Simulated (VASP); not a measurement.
# Ta3Au (Pm-3n) in VASP: single point with r2SCAN

Aim: the single point of Ta3Au with r2SCAN.

Program: VASP 6.6.1. These are calculated values, not measurements. Logs are shortened: lines on timing, memory, paths and dates and some standing lists are left out, and cuts for length are marked.

### Step 1. The cell of the first run

The structure is cubic, space group Pm-3n (No. 223). The conventional cell has a = 5.293 Å, b = 5.293 Å, c = 5.293 Å, α = 90.00°, β = 90.00°, γ = 90.00°. Within 3.5 Å of Ta (site symmetry -4m2) lie 10 Ta at 2.65 to 3.24 Å and 4 Au at 2.96 Å. Within 3.9 Å of Au (site symmetry m-3) lie 12 Ta at 2.96 Å.

### Step 2. Single point, r2SCAN

File POSCAR:

```
Ta3Au
1.0
    5.2933010000      0.0000000000      0.0000000000
    0.0000000000      5.2933010000      0.0000000000
    0.0000000000      0.0000000000      5.2933010000
Ta Au
6 2
Direct
    0.2500000000      0.0000000000      0.5000000000
    0.5000000000      0.7500000000      0.0000000000
    0.7500000000      0.0000000000      0.5000000000
    0.5000000000      0.2500000000      0.0000000000
    0.0000000000      0.5000000000      0.7500000000
    0.0000000000      0.5000000000      0.2500000000
    0.0000000000      0.0000000000      0.0000000000
    0.5000000000      0.5000000000      0.5000000000
```

File INCAR.step1:

```
SYSTEM = Ta3Au
  PREC = Accurate
  ENCUT = 520
  ISMEAR = -1
  SIGMA = 0.1
  LREAL = .False.
  LASPH = .True.
  NELM = 100
  NBANDS = 54
  GGA = PE
  ALGO = Normal
  EDIFF = 1E-4
  LWAVE = .True.
  LCHARG = .False.
```

File INCAR.step2:

```
SYSTEM = Ta3Au
  PREC = Accurate
  ENCUT = 520
  EDIFF = 1E-7
  ISMEAR = -1
  SIGMA = 0.1
  LREAL = .False.
  LASPH = .True.
  NELM = 100
  ALGO = Normal
  ISIF = 2
  LWAVE = .False.
  LCHARG = .False.
  METAGGA = R2SCAN
  LMIXTAU = .True.
  NBANDS = 54
  ISTART = 1
```

File KPOINTS:

```
Automatic mesh
0
Gamma
  7 7 7
  0 0 0
```

Potentials or basis: VASP PAW PBE potentials, release 64 (Ta_pv, Au).

Run with:

```console
$ cat potpaw_PBE.64/Ta_pv/POTCAR potpaw_PBE.64/Au/POTCAR > POTCAR
$ cp INCAR.step1 INCAR
$ mpirun -np 1 vasp_std > vasp.out
$ cp INCAR.step2 INCAR
$ mpirun -np 1 vasp_std > vasp.out
```

OUTCAR:

```text
SYSTEM = Ta3Au
   PREC = Accurate
   ENCUT = 520
   EDIFF = 1E-7
   ISMEAR = -1
   LREAL = .False.
   LASPH = .True.
   NELM = 100
   ISIF = 2
   METAGGA = R2SCAN
   ISTART = 1

 ion  position               nearest neighbor table
   1  0.250  0.000  0.500-   3 2.65   3 2.65   8 2.96   7 2.96   8 2.96   7 2.96   4 3.24   2 3.24
                             4 3.24   5 3.24   5 3.24   6 3.24   6 3.24   2 3.24
   2  0.500  0.750  0.000-   4 2.65   4 2.65   8 2.96   8 2.96   7 2.96   7 2.96   1 3.24   1 3.24
                             3 3.24   5 3.24   6 3.24   5 3.24   6 3.24   3 3.24
   3  0.750  0.000  0.500-   1 2.65   1 2.65   8 2.96   7 2.96   8 2.96   7 2.96   4 3.24   2 3.24
                             4 3.24   5 3.24   5 3.24   6 3.24   6 3.24   2 3.24
   4  0.500  0.250  0.000-   2 2.65   2 2.65   8 2.96   8 2.96   7 2.96   7 2.96   3 3.24   1 3.24
                             3 3.24   5 3.24   6 3.24   5 3.24   6 3.24   1 3.24
   5  0.000  0.500  0.750-   6 2.65   6 2.65   8 2.96   7 2.96   7 2.96   8 2.96   3 3.24   4 3.24
                             1 3.24   3 3.24   1 3.24   2 3.24   4 3.24   2 3.24
   6  0.000  0.500  0.250-   5 2.65   5 2.65   8 2.96   7 2.96   7 2.96   8 2.96   3 3.24   4 3.24
                             1 3.24   3 3.24   1 3.24   2 3.24   4 3.24   2 3.24
   7  0.000  0.000  0.000-   1 2.96   2 2.96   3 2.96   4 2.96   5 2.96   6 2.96   1 2.96   3 2.96
                             5 2.96   6 2.96   2 2.96   4 2.96
   8  0.500  0.500  0.500-   1 2.96   2 2.96   3 2.96   4 2.96   5 2.96   6 2.96   2 2.96   4 2.96
                             1 2.96   3 2.96   5 2.96   6 2.96

  LATTYP: Found a simple cubic cell.
 ALAT       =     5.2933010000

  Lattice vectors:

 A1 = (   5.2933010000,   0.0000000000,   0.0000000000)
 A2 = (   0.0000000000,   5.2933010000,   0.0000000000)
 A3 = (   0.0000000000,   0.0000000000,   5.2933010000)

Analysis of symmetry for initial positions (statically):
=====================================================================
 Subroutine PRICEL returns:
 Original cell was already a primitive cell.

 Routine SETGRP: Setting up the symmetry group for a
 simple cubic supercell.

 Subroutine GETGRP returns: Found 48 space group operations
 (whereof 24 operations were pure point group operations)
 out of a pool of 48 trial point group operations.

The static configuration has the point symmetry T_h .
 The point group associated with its full space group is O_h .

Analysis of symmetry for dynamics (positions and initial velocities):
=====================================================================
 Subroutine PRICEL returns:
 Original cell was already a primitive cell.

 Routine SETGRP: Setting up the symmetry group for a
 simple cubic supercell.

 Subroutine GETGRP returns: Found 48 space group operations
 (whereof 24 operations were pure point group operations)
 out of a pool of 48 trial point group operations.

The dynamic configuration has the point symmetry T_h .
 The point group associated with its full space group is O_h .

 Subroutine INISYM returns: Found 48 space group operations
 (whereof 24 operations are pure point group operations),
 and found     1 'primitive' translations

----------------------------------------------------------------------------------------

                                     Primitive cell

  volume of cell :     148.3132

  direct lattice vectors                    reciprocal lattice vectors
     5.293301000  0.000000000  0.000000000     0.188918031  0.000000000  0.000000000
     0.000000000  5.293301000  0.000000000     0.000000000  0.188918031  0.000000000
     0.000000000  0.000000000  5.293301000     0.000000000  0.000000000  0.188918031

  length of vectors
     5.293301000  5.293301000  5.293301000     0.188918031  0.188918031  0.188918031

  position of ions in fractional coordinates (direct lattice)
     0.250000000  0.000000000  0.500000000
     0.500000000  0.750000000  0.000000000
     0.750000000  0.000000000  0.500000000
     0.500000000  0.250000000  0.000000000
     0.000000000  0.500000000  0.750000000
     0.000000000  0.500000000  0.250000000
     0.000000000  0.000000000  0.000000000
     0.500000000  0.500000000  0.500000000

  ion indices of the primitive-cell ions
   primitive index   ion index
                 1           1
                 2           2
                 3           3
                 4           4
                 5           5
                 6           6
                 7           7
                 8           8

----------------------------------------------------------------------------------------

 KPOINTS: Automatic mesh

Automatic generation of k-mesh.
 Grid dimensions read from file:
 generate k-points for:    7    7    7

 Generating k-lattice:

  Cartesian coordinates                     Fractional coordinates (reciprocal lattice)
     0.026988290  0.000000000  0.000000000     0.142857143  0.000000000  0.000000000
     0.000000000  0.026988290  0.000000000     0.000000000  0.142857143  0.000000000
     0.000000000  0.000000000  0.026988290     0.000000000  0.000000000  0.142857143

  Length of vectors
     0.026988290  0.026988290  0.026988290

  Shift w.r.t. Gamma in fractional coordinates (k-lattice)
     0.000000000  0.000000000  0.000000000

 Subroutine IBZKPT returns following result:
 ===========================================

 Found     20 irreducible k-points:

 Following reciprocal coordinates:
            Coordinates               Weight
  0.000000  0.000000  0.000000      1.000000
  0.142857  0.000000  0.000000      6.000000
  0.285714  0.000000  0.000000      6.000000
  0.428571  0.000000  0.000000      6.000000
  0.142857  0.142857  0.000000     12.000000
  0.285714  0.142857  0.000000     24.000000
[... 12 lines left out ...]
  0.428571  0.428571  0.285714     24.000000
  0.428571  0.428571  0.428571      8.000000
   k-points           NKPTS =     20   k-points in BZ     NKDIM =     20   number of bands    NBANDS=     54
   number of dos      NEDOS =    301   number of ions     NIONS =      8
   total plane-waves  NPLWV =  64000
   dimension x,y,z NGX =    40 NGY =   40 NGZ =   40
   dimension x,y,z NGXF=    80 NGYF=   80 NGZF=   80
   ions per type =               6   2
   NGX,Y,Z   is equivalent  to a cutoff of  12.56, 12.56, 12.56 a.u.
   NGXF,Y,Z  is equivalent  to a cutoff of  25.13, 25.13, 25.13 a.u.
 SYSTEM =  Ta3Au
   PREC   = accura    normal or accurate (medium, high low for compatibility)
   ISTART =      1    job   : 0-new  1-cont  2-samecut
   ICHARG =      0    charge: 1-file 2-atom 10-const
   ISPIN  =      1    spin polarized calculation?
   LNONCOLLINEAR =      F non collinear calculations
   LSORBIT =      F    spin-orbit coupling
   LASPH  =      T    aspherical Exc in radial PAW
   ENCUT  =  520.0 eV  38.22 Ry    6.18 a.u.   9.84  9.84  9.84*2*pi/ulx,y,z
   NELM   =    100;   NELMIN=  2; NELMDL=  0     # of ELM steps
   EDIFF  = 0.1E-06   stopping-criterion for ELM
   LREAL  =      F    real-space projection
   EDIFFG = 0.1E-05   stopping-criterion for IOM
   NSW    =      0    number of steps for IOM
   IBRION =     -1    ionic relax: 0-MD 1-quasi-New 2-CG
   NFREE  =      0    steps in history (QN), initial steepest desc. (CG)
   ISIF   =      2    stress and relaxation
   ISYM   =      2    0-nonsym 1-usesym 2-fastsym
   POTIM  = 0.5000    time-step for ionic-motion
   TEBEG  =    0.0;   TEEND  =   0.0 temperature during run
   PSTRESS=    0.0 pullay stress
   NELECT =      88.0000    total number of electrons
   NUPDOWN=      -1.0000    fix difference up-down
   EMIN   =  10.00;   EMAX   =-10.00  energy-range for DOS
   EFERMI =   0.00;   METHOD = LEGACY
   ISMEAR =    -1;   SIGMA  =   0.10  broadening in eV -4-tet -1-fermi 0-gaus
   EFERMI_NEDOS =   21; number of points for ismear=-14 and -15
   IALGO  =     38    algorithm
   IMIX   =      4    mixing-type and parameters
     AMIX     =   0.40;   BMIX     =  1.00
     AMIX_MAG =   1.60;   BMIX_MAG =  1.00
  volume/ion in A,a.u.               =      18.54       125.11
  Fermi-wavevector in a.u.,A,eV,Ry     =   1.375654  2.599609 25.747981  1.892423
  Thomas-Fermi vector in A             =   2.500970
   LORBIT       =      0    0 simple, 1 ext, 2 COOP (PROOUT), +10 PAW based schemes
   METAGGA = R2SCAN    functional components
   LHFCALC =     F    Hartree Fock is set to
   AEXX    =    0.0000 exact exchange contribution
   IVDW    =     0    specifies the selected vdW correction
   LEPSILON=     F    determine dielectric tensor
   LRPA    =     F    only Hartree local field effects (RPA)
 non-spin polarized calculation
  energy-cutoff  :      520.00
  volume of cell :      148.31
 maximum number of plane-waves:      4009
 NGX is ok and might be reduce to    40
   NGX = 19   NGY = 19   NGZ = 19

 number of electron      87.9999981 magnetization

 Free energy of the ion-electron system (eV)
  ---------------------------------------------------
  ext. energy  EPLUGINS =         0.00000000
  ---------------------------------------------------
  free energy    TOTEN  =      -393.12954871 eV

  energy without entropy =     -392.79980125  energy(sigma->0) =     -392.96467498

 E-fermi :   6.5356     XC(G=0): -13.5519

 val. band max:        6.5248874905   @ k =   0.2857   0.2857   0.1429
 cond. band min:       6.5421492610   @ k =   0.1429   0.1429   0.0000
 fundamental gap:      0.0172617705
 Fermi energy:         6.5355526031

 k-point     1 :       0.0000    0.0000    0.0000
  band No.  band energies     occupation
      1     -29.9358      2.00000
      2     -29.9358      2.00000
      3     -29.8040      2.00000
      4     -29.3926      2.00000
      5     -29.3926      2.00000
      6     -29.3926      2.00000
[... 46 lines left out ...]
     53      10.5931      0.00000
     54      11.2385      0.00000
[... 1081 lines left out ...]
     53       9.4808      0.00000
     54       9.6995      0.00000

------------------------ aborting loop because EDIFF is reached ----------------------------------------

  FORCE on cell =-STRESS in cart. coord.  units (eV):
  Direction    XX          YY          ZZ          XY          YZ          ZX
  --------------------------------------------------------------------------------------
  -------------------------------------------------------------------------------------
  Total       -8.1269108     -8.1269108     -8.1269108      0.0000000      0.0000000      0.0000000
  in kB      -87.7922747    -87.7922747    -87.7922747      0.0000000      0.0000000      0.0000000
  external PRESSURE =     -87.7922747 kB  Pullay stress =       0.0000000 kB

 VOLUME and BASIS-vectors are now :
 -----------------------------------------------------------------------------
  energy-cutoff  :      520.00
  volume of cell :      148.31
      direct lattice vectors                 reciprocal lattice vectors
     5.293301000  0.000000000  0.000000000     0.188918031  0.000000000  0.000000000
     0.000000000  5.293301000  0.000000000     0.000000000  0.188918031  0.000000000
     0.000000000  0.000000000  5.293301000     0.000000000  0.000000000  0.188918031

 POSITION                                       TOTAL-FORCE (eV/Angst)
 -----------------------------------------------------------------------------------
      1.32333      0.00000      2.64665        -0.000000     -0.000000     -0.000000
      2.64665      3.96998      0.00000        -0.000000     -0.000000     -0.000000
      3.96998      0.00000      2.64665         0.000000      0.000000      0.000000
      2.64665      1.32333      0.00000         0.000000      0.000000      0.000000
      0.00000      2.64665      3.96998        -0.000000     -0.000000      0.000000
      0.00000      2.64665      1.32333        -0.000000     -0.000000     -0.000000
      0.00000      0.00000      0.00000         0.000000     -0.000000     -0.000000
      2.64665      2.64665      2.64665         0.000000     -0.000000     -0.000000
 -----------------------------------------------------------------------------------
    total drift:                               -0.000000     -0.000000      0.000000

  FREE ENERGIE OF THE ION-ELECTRON SYSTEM (eV)
  ---------------------------------------------------
  free  energy   TOTEN  =      -393.1295487139 eV

  energy  without entropy=     -392.7998012527  energy(sigma->0) =     -392.96467498
```

Wall time 8.5 min (1 thread of Oxide Virtual Turin-like, shared host); peak memory 0.29 GiB.

What came out:

```
Free energy            : -393.1295 eV
Pressure               : -8.8 GPa
Band gap on the k mesh : zero (band 44 reaches 6.75 eV, above the bottom of band 45 at 6.33 eV)
```

Levels at points of the mesh, in eV from the Fermi level:
| k point | band 40 | band 41 | band 42 | band 43 | band 44 | band 45 | band 46 | band 47 | band 48 | band 49 |
| --- | --- | --- | --- | --- | --- | --- | --- | --- | --- | --- |
| (0.00, 0.00, 0.00) | -2.14 | -2.14 | -2.14 | -1.59 | -0.03 | -0.03 | 0.30 | 0.30 | 0.30 | 2.91 |

Caveat: the PAW data sets were made with another functional, which shifts forces and pressure a little; spin-orbit coupling is left out, which moves the levels of the heavy elements.
